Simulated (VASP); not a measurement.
# LaSi3Ir (I4mm) in VASP: notebook, part 2 of 2

VASP 6.6.1. The steps go on from the part before.

## 3. Single point, r2SCAN

This run uses another cell than the first one, of 17.99 Å³/atom, 0.991 times its volume.

File POSCAR:

```
LaSi3Ir
1.0
   -2.1390000000      2.1390000000      4.9150000000
    2.1390000000     -2.1390000000      4.9150000000
    2.1390000000      2.1390000000     -4.9150000000
La Si Ir
1 3 1
Direct
    0.0000000000      0.0000000000      0.0000000000
    0.7615000000      0.2615000000      0.5000000000
    0.2615000000      0.7615000000      0.5000000000
    0.4112000000      0.4112000000      0.0000000000
    0.6553000000      0.6553000000      0.0000000000
```

File INCAR.step1:

```
SYSTEM = LaSi3Ir
  PREC = Accurate
  ENCUT = 520
  ISMEAR = 0
  SIGMA = 0.1
  LREAL = .False.
  LASPH = .True.
  NELM = 100
  NBANDS = 24
  GGA = PE
  ALGO = Normal
  EDIFF = 1E-4
  LWAVE = .True.
  LCHARG = .False.
```

File INCAR.step2:

```
SYSTEM = LaSi3Ir
  PREC = Accurate
  ENCUT = 520
  EDIFF = 1E-6
  ISMEAR = 0
  SIGMA = 0.1
  LREAL = .False.
  LASPH = .True.
  NELM = 100
  ALGO = Normal
  ISIF = 2
  LWAVE = .False.
  LCHARG = .False.
  METAGGA = R2SCAN
  LMIXTAU = .True.
  NBANDS = 24
  ISTART = 1
```

File KPOINTS:

```
regular mesh
0
Gamma
  6 6 6
  0 0 0
```

Potentials or basis: VASP PAW PBE potentials, release 64 (La, Si, Ir).

Launch:

```sh
$ cat potpaw_PBE.64/La/POTCAR potpaw_PBE.64/Si/POTCAR potpaw_PBE.64/Ir/POTCAR > POTCAR
$ cp INCAR.step1 INCAR
$ mpirun -np 1 vasp_std > vasp.out
$ cp INCAR.step2 INCAR
$ mpirun -np 1 vasp_std > vasp.out
```

OUTCAR:

```text
SYSTEM = LaSi3Ir
   PREC = Accurate
   ENCUT = 520
   EDIFF = 1E-6
   ISMEAR = 0
   LREAL = .False.
   LASPH = .True.
   NELM = 100
   ISIF = 2
   METAGGA = R2SCAN
   ISTART = 1

 ion  position               nearest neighbor table
   1  0.000  0.000  0.000-   4 3.15   4 3.15   4 3.15   4 3.15   2 3.17   3 3.17   3 3.17   2 3.17
                             2 3.34   2 3.34   3 3.34   3 3.34   5 3.39   5 3.39   5 3.39   5 3.39
   2  0.761  0.261  0.500-   5 2.38   5 2.38   4 2.60   4 2.60   3 3.03   3 3.03   3 3.03   3 3.03
                             1 3.17   1 3.17   1 3.34   1 3.34
   3  0.261  0.761  0.500-   5 2.38   5 2.38   4 2.60   4 2.60   2 3.03   2 3.03   2 3.03   2 3.03
                             1 3.17   1 3.17   1 3.34   1 3.34
[... 859 lines left out ...]
  Total        0.6985385      0.6985385      0.6272841      0.0000000     -0.0000000      0.0000000
  in kB       12.4421613     12.4421613     11.1730000      0.0000000     -0.0000000      0.0000000
  external PRESSURE =      12.0191075 kB  Pullay stress =       0.0000000 kB

 VOLUME and BASIS-vectors are now :
 -----------------------------------------------------------------------------
  energy-cutoff  :      520.00
  volume of cell :       89.95
      direct lattice vectors                 reciprocal lattice vectors
    -2.139000000  2.139000000  4.915000000     0.000000000  0.233754091  0.101729400
     2.139000000 -2.139000000  4.915000000     0.233754091  0.000000000  0.101729400
     2.139000000  2.139000000 -4.915000000     0.233754091  0.233754091  0.000000000

 POSITION                                       TOTAL-FORCE (eV/Angst)
 -----------------------------------------------------------------------------------
      0.00000      0.00000      0.00000         0.000000      0.000000     -0.092008
      0.00000      2.13900      2.57054        -0.000000      0.000000      0.130929
      2.13900      0.00000      2.57054         0.000000     -0.000000      0.130929
      0.00000      0.00000      4.04210        -0.000000     -0.000000      0.194500
      0.00000      0.00000      6.44160         0.000000      0.000000     -0.364350
 -----------------------------------------------------------------------------------
    total drift:                               -0.000005     -0.000005      0.000236

  FREE ENERGIE OF THE ION-ELECTRON SYSTEM (eV)
  ---------------------------------------------------
  free  energy   TOTEN  =      -112.9220386209 eV

  energy  without entropy=     -112.9122785104  energy(sigma->0) =     -112.91715857
```

OUTCAR.step1:

```text
SYSTEM = LaSi3Ir
   PREC = Accurate
   ENCUT = 520
   ISMEAR = 0
   LREAL = .False.
   LASPH = .True.
   NELM = 100
[... 886 lines left out ...]
      2.13900      0.00000      2.57054        -0.000000     -0.000000      0.201290
      0.00000      0.00000      4.04210        -0.000000     -0.000000      0.123957
      0.00000      0.00000      6.44160         0.000000      0.000000     -0.428156
 -----------------------------------------------------------------------------------
    total drift:                               -0.000000     -0.000000     -0.010709

  FREE ENERGIE OF THE ION-ELECTRON SYSTEM (eV)
  ---------------------------------------------------
  free  energy   TOTEN  =       -34.2760186912 eV

  energy  without entropy=      -34.2651024899  energy(sigma->0) =      -34.27056059
```

OSZICAR.step1:

```text
N       E                     dE             d eps       ncg     rms          rms(c)
DAV:   1     0.228666631861E+03    0.22867E+03   -0.12069E+04  1440   0.165E+03
DAV:   2     0.783651919538E+01   -0.22083E+03   -0.19108E+03  1656   0.290E+02
DAV:   3    -0.330147490608E+02   -0.40851E+02   -0.37649E+02  2216   0.119E+02
DAV:   4    -0.352604279370E+02   -0.22457E+01   -0.21925E+01  2560   0.303E+01
DAV:   5    -0.353425776954E+02   -0.82150E-01   -0.81952E-01  2104   0.539E+00    0.162E+01
DAV:   6    -0.347567152233E+02    0.58586E+00   -0.11528E+01  2416   0.256E+01    0.465E+00
DAV:   7    -0.343310655017E+02    0.42565E+00   -0.38953E+00  2416   0.169E+01    0.439E+00
DAV:   8    -0.342876412130E+02    0.43424E-01   -0.38082E-01  2280   0.431E+00    0.961E-01
DAV:   9    -0.342771037150E+02    0.10537E-01   -0.11365E-01  2424   0.281E+00    0.482E-01
DAV:  10    -0.342759783619E+02    0.11254E-02   -0.11166E-02  2280   0.936E-01    0.881E-02
DAV:  11    -0.342760186912E+02   -0.40329E-04   -0.90971E-04  2184   0.209E-01
   1 F= -.34276019E+02 E0= -.34270561E+02  d E =-.109162E-01
```

Wall time 22 min (1 thread of AMD EPYC 7R43 (Zen 3), shared host); peak memory 0.38 GiB.

What came out:

```
Free energy            : -112.9220 eV
Pressure               : 1.2 GPa
Largest force          : 0.364 eV/Å
Band gap on the k mesh : zero (band 16 reaches 10.41 eV, above the bottom of band 17 at 8.69 eV)
```

Forces in eV/Å, atoms in the order of the input:
```
La   0.000  0.000 -0.092
Si   0.000  0.000  0.131
Si   0.000  0.000  0.131
Si   0.000  0.000  0.195
Ir   0.000  0.000 -0.364
```

Caveat: the PAW data sets were made with another functional, which shifts forces and pressure a little; spin-orbit coupling is left out, which moves the levels of the heavy elements.
